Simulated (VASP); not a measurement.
# CdCu17P6 (a cell with a defect) in VASP: electric field gradients with PBE

Aim: the electric field gradients of CdCu17P6 (a cell with a defect) with PBE.

Program: VASP 6.6.1. These are calculated values, not measurements. Logs are shortened: lines on timing, memory, paths and dates and some standing lists are left out, and cuts for length are marked.

### 1 The crystal as given

The cell holds a defect, 24 atoms: a = 6.999 Å, b = 6.999 Å, c = 7.136 Å, α = 90.00°, β = 90.00°, γ = 120.00°.

### 2 Electric field gradients, PBE

The input, INCAR:

```
SYSTEM = CdCu17P6
PREC = Accurate ; ENCUT = 520
EDIFF = 1E-8 ; ISMEAR = -1
SIGMA = 0.01 ; LREAL = Auto
LASPH = .True. ; NELM = 100
ALGO = Fast ; ISIF = 2
LWAVE = .False. ; LCHARG = .False.
GGA = PE ; LEFG = .True.
NELECT = 228.0 ; NBANDS = 132
```

The input, KPOINTS:

```
Automatic mesh
0
Gamma
  3 3 3
  0 0 0
```

The input, POSCAR:

```
CdCu17P6
1.0
    6.9986000000      0.0000000000      0.0000000000
   -3.4993000000      6.0609653909      0.0000000000
    0.0000000000      0.0000000000      7.1357000000
Cu Cd P
17 1 6
Direct
    0.7194000000      0.0000000000      0.5765000000
    0.7194000000      0.7194000000      0.0765000000
    0.0000000000      0.7194000000      0.5765000000
    0.2806000000      0.0000000000      0.0765000000
    0.2806000000      0.2806000000      0.5765000000
    0.0000000000      0.2806000000      0.0765000000
    0.6239000000      0.0000000000      0.9246000000
    0.6239000000      0.6239000000      0.4246000000
    0.0000000000      0.6239000000      0.9246000000
    0.3761000000      0.0000000000      0.4246000000
    0.3761000000      0.3761000000      0.9246000000
    0.0000000000      0.3761000000      0.4246000000
    0.6666666667      0.3333333333      0.1998000000
    0.6666666667      0.3333333333      0.6998000000
    0.3333333333      0.6666666667      0.1998000000
    0.0000000000      0.0000000000      0.8213000000
    0.0000000000      0.0000000000      0.3213000000
    0.3333333333      0.6666666667      0.6998000000
    0.6678000000      0.0000000000      0.2500000000
    0.6678000000      0.6678000000      0.7500000000
    0.0000000000      0.6678000000      0.2500000000
    0.3322000000      0.0000000000      0.7500000000
    0.3322000000      0.3322000000      0.2500000000
    0.0000000000      0.3322000000      0.7500000000
```

Potentials or basis: VASP PAW PBE potentials, release 64 (Cu, Cd, P).

Launch:

```
$ cat potpaw_PBE.64/Cu/POTCAR potpaw_PBE.64/Cd/POTCAR potpaw_PBE.64/P/POTCAR > POTCAR
$ mpirun -np 1 vasp_std > vasp.out
```

OUTCAR:

```text
SYSTEM = CdCu17P6
   PREC = Accurate
   ENCUT = 520
   EDIFF = 1E-8
   ISMEAR = -1
   LREAL = Auto
   LASPH = .True.
   NELM = 100
   ISIF = 2
   GGA = PE
   NELECT = 228.0

 ion  position               nearest neighbor table
   1  0.719  0.000  0.577-  19 2.36  20 2.50  24 2.50   7 2.57  12 2.61   8 2.61  16 2.63  10 2.64
                            17 2.68  14 2.69  18 2.69
   2  0.719  0.719  0.077-  20 2.36  19 2.50  21 2.50   8 2.57   7 2.61   9 2.61  17 2.63  11 2.64
                            16 2.68  13 2.69  15 2.69
   3  0.000  0.719  0.577-  21 2.36  22 2.50  20 2.50   9 2.57  10 2.61   8 2.61  16 2.63  12 2.64
                            17 2.68  18 2.69  14 2.69
   4  0.281  0.000  0.077-  22 2.36  21 2.50  23 2.50  10 2.57   9 2.61  11 2.61  17 2.63   7 2.64
                            16 2.68  15 2.69  13 2.69
   5  0.281  0.281  0.577-  23 2.36  22 2.50  24 2.50  11 2.57  10 2.61  12 2.61  16 2.63   8 2.64
                            17 2.68  18 2.69  14 2.69
   6  0.000  0.281  0.077-  24 2.36  19 2.50  23 2.50  12 2.57   7 2.61  11 2.61  17 2.63   9 2.64
                            16 2.68  13 2.69  15 2.69
   7  0.624  0.000  0.925-  19 2.34  22 2.39   1 2.57   2 2.61   6 2.61   4 2.64  14 2.72  18 2.72
                            16 2.73  20 2.79  24 2.79
   8  0.624  0.624  0.425-  20 2.34  23 2.39   2 2.57   1 2.61   3 2.61   5 2.64  13 2.72  15 2.72
                            17 2.73  19 2.79  21 2.79  18 2.95
   9  0.000  0.624  0.925-  21 2.34  24 2.39   3 2.57   4 2.61   2 2.61   6 2.64  18 2.72  14 2.72
[... 17 lines left out ...]
  18  0.333  0.667  0.700-  22 2.36  24 2.36  20 2.36   3 2.69   1 2.69   5 2.69   9 2.72   7 2.72
                            11 2.72  10 2.95  12 2.95   8 2.95
  19  0.668  0.000  0.250-   7 2.34   1 2.36  13 2.36  15 2.36  17 2.38  10 2.39   6 2.50   2 2.50
                            12 2.79   8 2.79
  20  0.668  0.668  0.750-   8 2.34   2 2.36  14 2.36  18 2.36  16 2.38  11 2.39   1 2.50   3 2.50
                             7 2.79   9 2.79
  21  0.000  0.668  0.250-   9 2.34   3 2.36  15 2.36  13 2.36  17 2.38  12 2.39   4 2.50   2 2.50
                            10 2.79   8 2.79
  22  0.332  0.000  0.750-  10 2.34   4 2.36  18 2.36  14 2.36  16 2.38   7 2.39   5 2.50   3 2.50
                            11 2.79   9 2.79
  23  0.332  0.332  0.250-  11 2.34   5 2.36  15 2.36  13 2.36  17 2.38   8 2.39   4 2.50   6 2.50
                            10 2.79  12 2.79
  24  0.000  0.332  0.750-  12 2.34   6 2.36  14 2.36  18 2.36  16 2.38   9 2.39   1 2.50   5 2.50
                             7 2.79  11 2.79

  LATTYP: Found a hexagonal cell.
 ALAT       =     6.9986000000
 C/A-ratio  =     1.0195896322

  Lattice vectors:

 A1 = (   6.9986000000,   0.0000000000,   0.0000000000)
 A2 = (  -3.4993000000,   6.0609653909,   0.0000000000)
 A3 = (   0.0000000000,   0.0000000000,   7.1357000000)

Analysis of symmetry for initial positions (statically):
=====================================================================
 Subroutine PRICEL returns:
 Original cell was already a primitive cell.

 Routine SETGRP: Setting up the symmetry group for a
 hexagonal supercell.

 Subroutine GETGRP returns: Found  3 space group operations
 (whereof  3 operations were pure point group operations)
 out of a pool of 24 trial point group operations.

The static configuration has the point symmetry C_3 .

Analysis of symmetry for dynamics (positions and initial velocities):
=====================================================================
 Subroutine PRICEL returns:
 Original cell was already a primitive cell.

 Routine SETGRP: Setting up the symmetry group for a
 hexagonal supercell.

 Subroutine GETGRP returns: Found  3 space group operations
 (whereof  3 operations were pure point group operations)
 out of a pool of 24 trial point group operations.

The dynamic configuration has the point symmetry C_3 .

 Subroutine INISYM returns: Found  3 space group operations
 (whereof  3 operations are pure point group operations),
 and found     1 'primitive' translations

----------------------------------------------------------------------------------------

                                     Primitive cell

  volume of cell :     302.6841

  direct lattice vectors                    reciprocal lattice vectors
[... 129 lines left out ...]
   ISMEAR =    -1;   SIGMA  =   0.01  broadening in eV -4-tet -1-fermi 0-gaus
   EFERMI_NEDOS =   21; number of points for ismear=-14 and -15
   IALGO  =     68    algorithm
   IMIX   =      4    mixing-type and parameters
     AMIX     =   0.40;   BMIX     =  1.00
     AMIX_MAG =   1.60;   BMIX_MAG =  1.00
  volume/ion in A,a.u.               =      12.61        85.11
  Fermi-wavevector in a.u.,A,eV,Ry     =   1.489555  2.814851 30.188261  2.218775
  Thomas-Fermi vector in A             =   2.602449
   LORBIT       =      0    0 simple, 1 ext, 2 COOP (PROOUT), +10 PAW based schemes
   GGA     = PE    functional components
   LHFCALC =     F    Hartree Fock is set to
   AEXX    =    0.0000 exact exchange contribution
   IVDW    =     0    specifies the selected vdW correction
   LEPSILON=     F    determine dielectric tensor
   LRPA    =     F    only Hartree local field effects (RPA)
 non-spin polarized calculation
 RMM-DIIS sequential band-by-band and
  energy-cutoff  :      520.00
  volume of cell :      302.68
 maximum number of plane-waves:      8178
 NGX is ok and might be reduce to    54
   NGX = 25   NGY = 25   NGZ = 27

 number of electron     227.9999935 magnetization

 Free energy of the ion-electron system (eV)
  ---------------------------------------------------
  ext. energy  EPLUGINS =         0.00000000
  ---------------------------------------------------
  free energy    TOTEN  =      -103.75901817 eV

  energy without entropy =     -103.75518755  energy(sigma->0) =     -103.75710286

 E-fermi :   8.9051     XC(G=0): -12.2574

 val. band max:        8.9019072167   @ k =   0.0000   0.0000   0.3333
 cond. band min:       8.9101889120   @ k =   0.0000   0.0000   0.3333
 fundamental gap:      0.0082816952
 Fermi energy:         8.9051003879

 k-point     1 :       0.0000    0.0000    0.0000
  band No.  band energies     occupation
      1      -5.0773      2.00000
      2      -3.9115      2.00000
      3      -3.7055      2.00000
      4      -3.7055      2.00000
      5      -3.1252      2.00000
      6      -3.1252      2.00000
[... 1021 lines left out ...]
    125      11.3303      0.00000
    126      11.3509      0.00000
 [bands above 126 left out]

------------------------ aborting loop because EDIFF is reached ----------------------------------------

  FORCE on cell =-STRESS in cart. coord.  units (eV):
  Direction    XX          YY          ZZ          XY          YZ          ZX
  --------------------------------------------------------------------------------------
  -------------------------------------------------------------------------------------
  Total        0.7613054      0.7613054     -5.2440319      0.0000004      0.0000000      0.0000000
  in kB        4.0297670      4.0297670    -27.7578833      0.0000023      0.0000000      0.0000000
  external PRESSURE =      -6.5661165 kB  Pullay stress =       0.0000000 kB

 VOLUME and BASIS-vectors are now :
 -----------------------------------------------------------------------------
  energy-cutoff  :      520.00
  volume of cell :      302.68
      direct lattice vectors                 reciprocal lattice vectors
     6.998600000  0.000000000  0.000000000     0.142885720  0.082495109  0.000000000
    -3.499300000  6.060965391  0.000000000     0.000000000  0.164990218  0.000000000
     0.000000000  0.000000000  7.135700000     0.000000000  0.000000000  0.140140421

 POSITION                                       TOTAL-FORCE (eV/Angst)
 -----------------------------------------------------------------------------------
      5.03479      0.00000      4.11373         0.389295      0.370233     -0.202666
      2.51740      4.36026      0.54588         0.045855      0.099820      0.046691
     -2.51740      4.36026      4.11373        -0.515279      0.152023     -0.202666
      1.96381      0.00000      0.54588        -0.109374     -0.010199      0.046691
      0.98190      1.70071      4.11373         0.125984     -0.522256     -0.202666
     -0.98190      1.70071      0.54588         0.063519     -0.089621      0.046691
[... 16 lines left out ...]
      1.16247      2.01345      1.78392        -0.021855     -0.076435      0.023642
     -1.16247      2.01345      5.35177        -1.053209     -1.935655      0.371545
 -----------------------------------------------------------------------------------
    total drift:                                0.000000      0.000001      0.001246

  FREE ENERGIE OF THE ION-ELECTRON SYSTEM (eV)
  ---------------------------------------------------
  free  energy   TOTEN  =      -103.7590181715 eV

  energy  without entropy=     -103.7551875461  energy(sigma->0) =     -103.75710286

 Electric field gradients (V/A^2)
---------------------------------------------------------------------
 ion       V_xx      V_yy      V_zz      V_xy      V_xz      V_yz
---------------------------------------------------------------------
   1      16.240    -4.079   -12.161     2.952    -3.402    -0.621
   2       0.947     8.610    -9.557     7.541    -1.846    -1.750
   3       3.563     8.598   -12.161   -10.278     2.238    -2.636
   4      13.229    -3.675    -9.554    -0.455     2.439    -0.724
   5      -1.555    13.718   -12.164     7.316     1.163     3.256
   6       0.162     9.392    -9.554    -7.095    -0.592     2.474
[... 16 lines left out ...]
  23       2.140     1.211    -3.351    -1.915    -2.749    -4.343
  24       1.233     0.152    -1.385     3.161     0.814    -5.389
---------------------------------------------------------------------

 Electric field gradients after diagonalization (V/A^2)
 (convention: |V_zz| > |V_xx| > |V_yy|)
----------------------------------------------------------------------
 ion       V_xx      V_yy      V_zz     asymmetry (V_yy - V_xx)/ V_zz
----------------------------------------------------------------------
   1     -12.572    -4.497    17.069       0.473
   2      -9.888    -3.612    13.500       0.465
   3     -12.571    -4.499    17.070       0.473
   4      -9.885    -3.618    13.504       0.464
   5     -12.574    -4.492    17.066       0.474
   6      -9.885    -3.618    13.503       0.464
[... 16 lines left out ...]
  23       3.909     3.266    -7.175       0.090
  24       5.716     1.256    -6.972       0.640
----------------------------------------------------------------------

           NMR quadrupolar parameters

 Cq : quadrupolar parameter    Cq=e*Q*V_zz/h
 eta: asymmetry parameters     (V_yy - V_xx)/ V_zz
 Q  : nuclear electric quadrupole moment in mb (millibarn)
----------------------------------------------------------------------
 ion       Cq(MHz)       eta       Q (mb)
----------------------------------------------------------------------
   1       0.041       0.473       1.000
   2       0.033       0.465       1.000
   3       0.041       0.473       1.000
   4       0.033       0.464       1.000
   5       0.041       0.474       1.000
   6       0.033       0.464       1.000
[... 16 lines left out ...]
  23      -0.017       0.090       1.000
  24      -0.017       0.640       1.000
----------------------------------------------------------------------
```

It took 20 min on 1 thread of Intel Xeon Platinum 8488C (Sapphire Rapids), shared host; peak memory 0.52 GiB.

Results:

* Free energy: -103.7590 eV
* Largest force: 2.235 eV/Å
* Band gap on the k mesh: none (metal or under the smearing width)

Forces in eV/Å, atoms in the order of the input:
```
Cu   0.389  0.370 -0.203
Cu   0.046  0.100  0.047
Cu  -0.515  0.152 -0.203
Cu  -0.109 -0.010  0.047
Cu   0.126 -0.522 -0.203
Cu   0.064 -0.090  0.047
Cu   0.022  0.365  0.296
Cu   0.114 -0.120 -0.157
Cu  -0.327 -0.164  0.296
Cu   0.047  0.159 -0.157
Cu   0.305 -0.201  0.296
Cu  -0.161 -0.039 -0.157
Cu   0.000  0.000 -0.058
Cu   0.000  0.000 -0.114
Cu   0.000  0.000 -0.059
Cu   0.000  0.000  0.114
Cu   0.000  0.000  0.011
Cd   0.000  0.000 -1.027
P    0.077  0.019  0.024
P    2.203  0.056  0.372
P   -0.055  0.057  0.024
P   -1.150  1.880  0.372
P   -0.022 -0.076  0.024
P   -1.053 -1.936  0.372
```

Electric field gradients, principal values (V/Å²):
| atom | Vxx | Vyy | Vzz |
| --- | --- | --- | --- |
| 1 Cu | -4.497 | -12.572 | 17.069 |
| 2 Cu | -3.612 | -9.888 | 13.500 |
| 3 Cu | -4.499 | -12.571 | 17.070 |
| 4 Cu | -3.618 | -9.885 | 13.504 |
| 5 Cu | -4.492 | -12.574 | 17.066 |
| 6 Cu | -3.618 | -9.885 | 13.503 |
| 7 Cu | 1.517 | 16.779 | -18.296 |
| 8 Cu | 2.535 | 14.929 | -17.465 |
| 9 Cu | 1.517 | 16.780 | -18.297 |
| 10 Cu | 2.536 | 14.926 | -17.462 |
| 11 Cu | 1.515 | 16.784 | -18.299 |
| 12 Cu | 2.538 | 14.924 | -17.462 |
| 13 Cu | -16.591 | -16.608 | 33.199 |
| 14 Cu | -16.517 | -16.533 | 33.050 |
| 15 Cu | -18.096 | -18.112 | 36.208 |
| 16 Cu | -11.858 | -11.876 | 23.734 |
| 17 Cu | -11.991 | -12.008 | 23.999 |
| 18 Cd | -99.842 | -99.849 | 199.691 |
| 19 P | 3.266 | 3.907 | -7.173 |
| 20 P | 1.256 | 5.717 | -6.973 |
| 21 P | 3.264 | 3.909 | -7.173 |
| 22 P | 1.254 | 5.717 | -6.972 |
| 23 P | 3.266 | 3.909 | -7.175 |
| 24 P | 1.256 | 5.716 | -6.972 |

Caveat: the cell carries a net charge on a neutralising background, which shifts energy and pressure; the cell is charged against a uniform background, so pressure and absolute levels hang on convention.
